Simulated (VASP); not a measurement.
# MoIr3 (P6_3/mmc) in VASP: a series of runs

Runs on MoIr3. Level: r2SCAN. Tasks: single point.

Program: VASP 6.6.1. These are calculated values, not measurements. Logs are shortened: lines on timing, memory, paths and dates and some standing lists are left out, and cuts for length are marked.

### Step 1. The cell of the first run

The structure is hexagonal, space group P6_3/mmc (No. 194). The conventional cell has a = 5.504 Å, b = 5.504 Å, c = 4.388 Å, α = 90.00°, β = 90.00°, γ = 120.00°. Mo (site symmetry -6m2) has 12 Ir at 2.71 to 2.75 Å within 3.6 Å. Ir (site symmetry mm2) has 8 Ir at 2.71 to 2.76 Å and 4 Mo at 2.71 to 2.75 Å within 3.6 Å.

### Step 2. Single point, r2SCAN

POSCAR

```
MoIr3
1.0
    5.5041041506     -0.0000000029      0.0000000000
   -2.7520520728      4.7666940209      0.0000000000
    0.0000000000      0.0000000000      4.3881187100
Mo Ir
2 6
Direct
    0.3333333333      0.6666666667      0.2500000000
    0.6666666667      0.3333333333      0.7500000000
    0.8337151067      0.6674302133      0.2500000000
    0.1662848933      0.8337151067      0.7500000000
    0.3325697867      0.1662848933      0.2500000000
    0.1662848933      0.3325697867      0.7500000000
    0.8337151067      0.1662848933      0.2500000000
    0.6674302133      0.8337151067      0.7500000000
```

INCAR.step1

```
ALGO     = Normal         # electronic algorithm
EDIFF    = 1E-4           # SCF threshold, eV
ENCUT    = 520            # plane-wave cutoff, eV
GGA      = PE             # functional
ISMEAR   = -1             # smearing method
LASPH    = True           # aspherical terms in the spheres
LCHARG   = False          # write CHGCAR
LREAL    = False          # projectors in reciprocal space
LWAVE    = True           # write WAVECAR
NBANDS   = 51             # bands
NELM     = 80             # most SCF steps
PREC     = Accurate       # precision mode
SIGMA    = 0.1            # smearing width, eV
```

INCAR.step2

```
ALGO     = Normal         # electronic algorithm
EDIFF    = 1E-6           # SCF threshold, eV
ENCUT    = 520            # plane-wave cutoff, eV
ISIF     = 2              # what is computed and relaxed
ISMEAR   = -1             # smearing method
ISTART   = 1            
LASPH    = True           # aspherical terms in the spheres
LCHARG   = True           # write CHGCAR
LELF     = True           # ELF
LMIXTAU  = True         
LREAL    = False          # projectors in reciprocal space
LVHAR    = True         
LWAVE    = False          # write WAVECAR
METAGGA  = R2SCAN         # meta-GGA
NBANDS   = 51             # bands
NELM     = 80             # most SCF steps
PREC     = Accurate       # precision mode
SIGMA    = 0.1            # smearing width, eV
```

KPOINTS

```
k-points
0
Gamma
  7 7 8
```

Potentials or basis: VASP PAW PBE potentials, release 64 (Mo_sv, Ir).

Launch:

```bash
$ cat potpaw_PBE.64/Mo_sv/POTCAR potpaw_PBE.64/Ir/POTCAR > POTCAR
$ cp INCAR.step1 INCAR
$ mpirun -np 1 vasp_std > vasp.out
$ cp INCAR.step2 INCAR
$ mpirun -np 1 vasp_std > vasp.out
```

OUTCAR:

```text
EDIFF = 1E-6
   ENCUT = 520
   ISIF = 2
   ISMEAR = -1
   ISTART = 1
   LASPH = True
   LREAL = False
   METAGGA = R2SCAN
   NELM = 80
   PREC = Accurate

 ion  position               nearest neighbor table
   1  0.333  0.667  0.250-   6 2.71   6 2.71   8 2.71   8 2.71   4 2.71   4 2.71   5 2.75   3 2.75
                             7 2.75   7 2.75   5 2.75   3 2.75
   2  0.667  0.333  0.750-   3 2.71   3 2.71   5 2.71   5 2.71   7 2.71   7 2.71   8 2.75   6 2.75
                             4 2.75   4 2.75   8 2.75   6 2.75
   3  0.834  0.667  0.250-   4 2.71   4 2.71   8 2.71   8 2.71   2 2.71   2 2.71   5 2.75   7 2.75
                             1 2.75   1 2.75   5 2.76   7 2.76
   4  0.166  0.834  0.750-   5 2.71   5 2.71   3 2.71   3 2.71   1 2.71   1 2.71   6 2.75   8 2.75
                             2 2.75   2 2.75   6 2.76   8 2.76
   5  0.333  0.166  0.250-   4 2.71   4 2.71   6 2.71   6 2.71   2 2.71   2 2.71   3 2.75   7 2.75
                             1 2.75   1 2.75   3 2.76   7 2.76
   6  0.166  0.333  0.750-   7 2.71   7 2.71   5 2.71   5 2.71   1 2.71   1 2.71   8 2.75   4 2.75
                             2 2.75   2 2.75   8 2.76   4 2.76
   7  0.834  0.166  0.250-   8 2.71   8 2.71   6 2.71   6 2.71   2 2.71   2 2.71   3 2.75   5 2.75
                             1 2.75   1 2.75   3 2.76   5 2.76
   8  0.667  0.834  0.750-   7 2.71   7 2.71   3 2.71   3 2.71   1 2.71   1 2.71   6 2.75   4 2.75
                             2 2.75   2 2.75   6 2.76   4 2.76

  LATTYP: Found a hexagonal cell.
 ALAT       =     5.5041041506
 C/A-ratio  =     0.7972448540

  Lattice vectors:

 A1 = (   5.5041041506,  -0.0000000029,   0.0000000000)
 A2 = (  -2.7520520728,   4.7666940209,   0.0000000000)
 A3 = (   0.0000000000,   0.0000000000,   4.3881187100)

Analysis of symmetry for initial positions (statically):
=====================================================================
 Subroutine PRICEL returns:
 Original cell was already a primitive cell.

 Routine SETGRP: Setting up the symmetry group for a
 hexagonal supercell.

 Subroutine GETGRP returns: Found 24 space group operations
 (whereof 12 operations were pure point group operations)
 out of a pool of 24 trial point group operations.

The static configuration has the point symmetry D_3d.
 The point group associated with its full space group is D_6h.

Analysis of symmetry for dynamics (positions and initial velocities):
=====================================================================
 Subroutine PRICEL returns:
 Original cell was already a primitive cell.

 Routine SETGRP: Setting up the symmetry group for a
 hexagonal supercell.

 Subroutine GETGRP returns: Found 24 space group operations
 (whereof 12 operations were pure point group operations)
 out of a pool of 24 trial point group operations.

The dynamic configuration has the point symmetry D_3d.
 The point group associated with its full space group is D_6h.

 Subroutine INISYM returns: Found 24 space group operations
 (whereof 12 operations are pure point group operations),
 and found     1 'primitive' translations

----------------------------------------------------------------------------------------

                                     Primitive cell

  volume of cell :     115.1284

  direct lattice vectors                    reciprocal lattice vectors
     5.504104151 -0.000000003  0.000000000     0.181682609  0.104894503  0.000000000
    -2.752052073  4.766694021  0.000000000     0.000000000  0.209789006  0.000000000
     0.000000000  0.000000000  4.388118710     0.000000000  0.000000000  0.227888092

  length of vectors
     5.504104151  5.504104151  4.388118710     0.209789006  0.209789006  0.227888092

  position of ions in fractional coordinates (direct lattice)
     0.333333333  0.666666667  0.250000000
     0.666666667  0.333333333  0.750000000
     0.833715107  0.667430213  0.250000000
     0.166284893  0.833715107  0.750000000
     0.332569787  0.166284893  0.250000000
     0.166284893  0.332569787  0.750000000
     0.833715107  0.166284893  0.250000000
     0.667430213  0.833715107  0.750000000

  ion indices of the primitive-cell ions
   primitive index   ion index
                 1           1
                 2           2
                 3           3
                 4           4
                 5           5
                 6           6
                 7           7
                 8           8

----------------------------------------------------------------------------------------

 KPOINTS: k-points

Automatic generation of k-mesh.
 Grid dimensions read from file:
 generate k-points for:    7    7    8

 Generating k-lattice:

  Cartesian coordinates                     Fractional coordinates (reciprocal lattice)
     0.025954658  0.014984929  0.000000000     0.142857143 -0.000000000  0.000000000
     0.000000000  0.029969858  0.000000000     0.000000000  0.142857143  0.000000000
     0.000000000  0.000000000  0.028486011     0.000000000  0.000000000  0.125000000

  Length of vectors
     0.029969858  0.029969858  0.028486011

  Shift w.r.t. Gamma in fractional coordinates (k-lattice)
     0.000000000  0.000000000  0.000000000

 Subroutine IBZKPT returns following result:
 ===========================================

 Found     40 irreducible k-points:

 Following reciprocal coordinates:
            Coordinates               Weight
  0.000000  0.000000  0.000000      1.000000
  0.142857  0.000000  0.000000      6.000000
  0.285714  0.000000  0.000000      6.000000
  0.428571  0.000000  0.000000      6.000000
  0.142857  0.142857  0.000000      6.000000
  0.285714  0.142857  0.000000     12.000000
[... 16 lines left out ...]
  0.428571  0.142857  0.250000     12.000000
  0.285714  0.285714  0.250000     12.000000
 [... further k-points ...]
   k-points           NKPTS =     40   k-points in BZ     NKDIM =     40   number of bands    NBANDS=     51
   number of dos      NEDOS =    301   number of ions     NIONS =      8
   total plane-waves  NPLWV =  63504
   dimension x,y,z NGX =    42 NGY =   42 NGZ =   36
   dimension x,y,z NGXF=    84 NGYF=   84 NGZF=   72
   ions per type =               2   6
   NGX,Y,Z   is equivalent  to a cutoff of  12.69, 12.69, 13.64 a.u.
   NGXF,Y,Z  is equivalent  to a cutoff of  25.37, 25.37, 27.28 a.u.
 SYSTEM =  unknown system
   PREC   = accura    normal or accurate (medium, high low for compatibility)
   ISTART =      1    job   : 0-new  1-cont  2-samecut
   ICHARG =      0    charge: 1-file 2-atom 10-const
   ISPIN  =      1    spin polarized calculation?
   LNONCOLLINEAR =      F non collinear calculations
   LSORBIT =      F    spin-orbit coupling
   LASPH  =      T    aspherical Exc in radial PAW
   ENCUT  =  520.0 eV  38.22 Ry    6.18 a.u.  10.23 10.23  8.16*2*pi/ulx,y,z
   NELM   =     80;   NELMIN=  2; NELMDL=  0     # of ELM steps
   EDIFF  = 0.1E-05   stopping-criterion for ELM
   LREAL  =      F    real-space projection
   EDIFFG = 0.1E-04   stopping-criterion for IOM
   NSW    =      0    number of steps for IOM
   IBRION =     -1    ionic relax: 0-MD 1-quasi-New 2-CG
   NFREE  =      0    steps in history (QN), initial steepest desc. (CG)
   ISIF   =      2    stress and relaxation
   ISYM   =      2    0-nonsym 1-usesym 2-fastsym
   POTIM  = 0.5000    time-step for ionic-motion
   TEBEG  =    0.0;   TEEND  =   0.0 temperature during run
   PSTRESS=    0.0 pullay stress
   NELECT =      82.0000    total number of electrons
   NUPDOWN=      -1.0000    fix difference up-down
   EMIN   =  10.00;   EMAX   =-10.00  energy-range for DOS
   EFERMI =   0.00;   METHOD = LEGACY
   ISMEAR =    -1;   SIGMA  =   0.10  broadening in eV -4-tet -1-fermi 0-gaus
   EFERMI_NEDOS =   21; number of points for ismear=-14 and -15
   IALGO  =     38    algorithm
   IMIX   =      4    mixing-type and parameters
     AMIX     =   0.40;   BMIX     =  1.00
     AMIX_MAG =   1.60;   BMIX_MAG =  1.00
  volume/ion in A,a.u.               =      14.39        97.12
  Fermi-wavevector in a.u.,A,eV,Ry     =   1.462016  2.762809 29.082314  2.137490
  Thomas-Fermi vector in A             =   2.578279
   LORBIT       =      0    0 simple, 1 ext, 2 COOP (PROOUT), +10 PAW based schemes
   METAGGA = R2SCAN    functional components
   LHFCALC =     F    Hartree Fock is set to
   AEXX    =    0.0000 exact exchange contribution
   IVDW    =     0    specifies the selected vdW correction
   LEPSILON=     F    determine dielectric tensor
   LRPA    =     F    only Hartree local field effects (RPA)
 non-spin polarized calculation
  energy-cutoff  :      520.00
  volume of cell :      115.13
 maximum number of plane-waves:      3116
 NGX is ok and might be reduce to    42
   NGX = 21   NGY = 21   NGZ = 17

 number of electron      81.9999998 magnetization

 Free energy of the ion-electron system (eV)
  ---------------------------------------------------
  ext. energy  EPLUGINS =         0.00000000
  ---------------------------------------------------
  free energy    TOTEN  =      -369.35100826 eV

  energy without entropy =     -369.19891470  energy(sigma->0) =     -369.27496148

 E-fermi :  11.0707     XC(G=0): -15.2140

 val. band max:       11.0552213745   @ k =   0.4286   0.0000   0.2500
 cond. band min:      11.0776762060   @ k =   0.4286   0.1429   0.5000
 fundamental gap:      0.0224548315
 Fermi energy:        11.0707267011

 k-point     1 :       0.0000    0.0000    0.0000
  band No.  band energies     occupation
      1     -52.6435      2.00000
      2     -52.6401      2.00000
      3     -26.0146      2.00000
      4     -26.0146      2.00000
      5     -26.0135      2.00000
      6     -25.9929      2.00000
[... 43 lines left out ...]
     50      13.4609      0.00000
     51      14.8326      0.00000

 k-point     2 :       0.1429    0.0000    0.0000
  band No.  band energies     occupation
      1     -52.6431      2.00000
      2     -52.6400      2.00000
      3     -26.0172      2.00000
      4     -26.0164      2.00000
      5     -26.0127      2.00000
      6     -25.9968      2.00000
[... 43 lines left out ...]
     50      13.4897      0.00000
     51      13.6579      0.00000

 k-point     3 :       0.2857    0.0000    0.0000
  band No.  band energies     occupation
      1     -52.6423      2.00000
      2     -52.6400      2.00000
      3     -26.0230      2.00000
      4     -26.0204      2.00000
      5     -26.0103      2.00000
      6     -26.0057      2.00000
[... 43 lines left out ...]
     50      13.2711      0.00000
     51      13.8044      0.00000
[... 1027 lines left out ...]
 k-point    23 :       0.4286    0.1429    0.2500
  band No.  band energies     occupation
      1     -52.6407      2.00000
      2     -52.6401      2.00000
      3     -26.0283      2.00000
      4     -26.0208      2.00000
      5     -26.0202      2.00000
      6     -26.0024      2.00000
[... 43 lines left out ...]
     50      13.2810      0.00000
     51      13.4886      0.00000

 k-point    24 :       0.2857    0.2857    0.2500
  band No.  band energies     occupation
      1     -52.6406      2.00000
      2     -52.6401      2.00000
      3     -26.0259      2.00000
      4     -26.0241      2.00000
      5     -26.0200      2.00000
      6     -26.0034      2.00000
[... 43 lines left out ...]
     50      12.7777      0.00000
     51      12.8293      0.00000

 [... further k-points ...]

------------------------ aborting loop because EDIFF is reached ----------------------------------------

  FORCE on cell =-STRESS in cart. coord.  units (eV):
  Direction    XX          YY          ZZ          XY          YZ          ZX
  --------------------------------------------------------------------------------------
  -------------------------------------------------------------------------------------
  Total        1.2636797      1.2636797      1.4930472     -0.0000000     -0.0000000      0.0000000
  in kB       17.5859281     17.5859281     20.7779093     -0.0000000     -0.0000000      0.0000000
  external PRESSURE =      18.6499218 kB  Pullay stress =       0.0000000 kB

 VOLUME and BASIS-vectors are now :
 -----------------------------------------------------------------------------
  energy-cutoff  :      520.00
  volume of cell :      115.13
      direct lattice vectors                 reciprocal lattice vectors
     5.504104151 -0.000000003  0.000000000     0.181682609  0.104894503  0.000000000
    -2.752052073  4.766694021  0.000000000     0.000000000  0.209789006  0.000000000
     0.000000000  0.000000000  4.388118710     0.000000000  0.000000000  0.227888092

 POSITION                                       TOTAL-FORCE (eV/Angst)
 -----------------------------------------------------------------------------------
      0.00000      3.17780      1.09703        -0.000000      0.000000     -0.000000
      2.75205      1.58890      3.29109        -0.000000      0.000000     -0.000000
      2.75205      3.18144      1.09703        -0.000000     -0.027043      0.000000
     -1.37918      3.97406      3.29109         0.023420     -0.013521      0.000000
      1.37287      0.79263      1.09703         0.023420      0.013521      0.000000
      0.00000      1.58526      3.29109         0.000000      0.027043     -0.000000
      4.13123      0.79263      1.09703        -0.023420      0.013521      0.000000
      1.37918      3.97406      3.29109        -0.023420     -0.013521     -0.000000
 -----------------------------------------------------------------------------------
    total drift:                               -0.000000      0.000000      0.000000

  FREE ENERGIE OF THE ION-ELECTRON SYSTEM (eV)
  ---------------------------------------------------
  free  energy   TOTEN  =      -369.3510082560 eV

  energy  without entropy=     -369.1989146951  energy(sigma->0) =     -369.27496148
```

It took 9.3 min on 1 thread of AMD EPYC 9R45 (Zen 5), shared host; peak memory 0.33 GiB.

What came out:

| Property | Result |
| --- | --- |
| Free energy | -369.3510 eV |
| Pressure | 1.9 GPa |
| Largest force | 0.027 eV/Å |
| Band gap on the k mesh | zero (bands 41 and 42 overlap by 1.43 eV) |

Forces in eV/Å, atoms in the order of the input:
```
Mo   0.000  0.000  0.000
Mo   0.000  0.000  0.000
Ir   0.000 -0.027  0.000
Ir   0.023 -0.014  0.000
Ir   0.023  0.014  0.000
Ir   0.000  0.027  0.000
Ir  -0.023  0.014  0.000
Ir  -0.023 -0.014  0.000
```

Stress tensor (GPa, compression positive):
```
1.76 0.00 0.00
0.00 1.76 0.00
0.00 0.00 2.08
```

Caveat: the PAW data sets were made with another functional, which shifts forces and pressure a little; spin-orbit coupling is left out, which moves the levels of the heavy elements.

### Step 3. Single point, r2SCAN

This run uses another cell than the first one, of 14.68 Å³/atom.

POSCAR: that of step 2 with these lines changed.

```diff
@@ -2,5 +2,5 @@
 1.0
-    5.5041041506     -0.0000000029      0.0000000000
-   -2.7520520728      4.7666940209      0.0000000000
-    0.0000000000      0.0000000000      4.3881187100
+    5.5405562321      0.0000000029      0.0000000000
+   -2.7702781186      4.7982624467      0.0000000000
+    0.0000000000      0.0000000000      4.4171799400
 Mo Ir
```

INCAR.step1

```
SYSTEM = MoIr3
PREC = Accurate
ENCUT = 520
ISMEAR = -1
SIGMA = 0.1
LREAL = .False.
LASPH = .True.
NELM = 60
NBANDS = 51
GGA = PE
ALGO = Normal
EDIFF = 1E-4
LWAVE = .True.
LCHARG = .False.
```

INCAR.step2

```
SYSTEM = MoIr3
PREC = Accurate
ENCUT = 520
EDIFF = 1E-6
ISMEAR = -1
SIGMA = 0.1
LREAL = .False.
LASPH = .True.
NELM = 60
ALGO = Normal
ISIF = 2
LWAVE = .False.
LCHARG = .False.
METAGGA = R2SCAN
LMIXTAU = .True.
NBANDS = 51
ISTART = 1
```

KPOINTS

```
Automatic mesh
0
Gamma
  7 7 8
  0 0 0
```

Potentials or basis: VASP PAW PBE potentials, release 64 (Mo_sv, Ir).

Launch:

```bash
$ cat potpaw_PBE.64/Mo_sv/POTCAR potpaw_PBE.64/Ir/POTCAR > POTCAR
$ cp INCAR.step1 INCAR
$ mpirun -np 1 vasp_std > vasp.out
$ cp INCAR.step2 INCAR
$ mpirun -np 1 vasp_std > vasp.out
```

Wall time 8.9 min (1 thread of AMD EPYC 9R45 (Zen 5), shared host); peak memory 0.34 GiB.

Results (log left out):

```yaml
Free_energy: -369.3266 eV
Pressure: -5.2 GPa
Largest_force: 0.017 eV/Å
Band_gap_on_the_k_mesh: zero (bands 41 and 42 overlap by 1.37 eV)
```

Forces on the atoms (eV/Å):
```
Mo   0.000  0.000  0.000
Mo   0.000  0.000  0.000
Ir   0.000 -0.017  0.000
Ir   0.015 -0.008  0.000
Ir   0.015  0.008  0.000
Ir   0.000  0.017  0.000
Ir  -0.015  0.008  0.000
Ir  -0.015 -0.008  0.000
```

Levels at points of the mesh, in eV from the Fermi level:
| k point | band 39 | band 40 | band 41 | band 42 | band 43 | band 44 |
| --- | --- | --- | --- | --- | --- | --- |
| (0.00, 0.00, 0.00) | -0.07 | 0.63 | 1.07 | 1.08 | 1.21 | 1.21 |
| (0.00, 0.00, 0.50) | 0.06 | 0.06 | 0.49 | 0.49 | 0.49 | 0.49 |

Caveat: the cell stands under tension; the PAW data sets were made with another functional, which shifts forces and pressure a little; spin-orbit coupling is left out, which moves the levels of the heavy elements.

The gap in the log of VASP goes by the Fermi energy; the results here count the filled bands.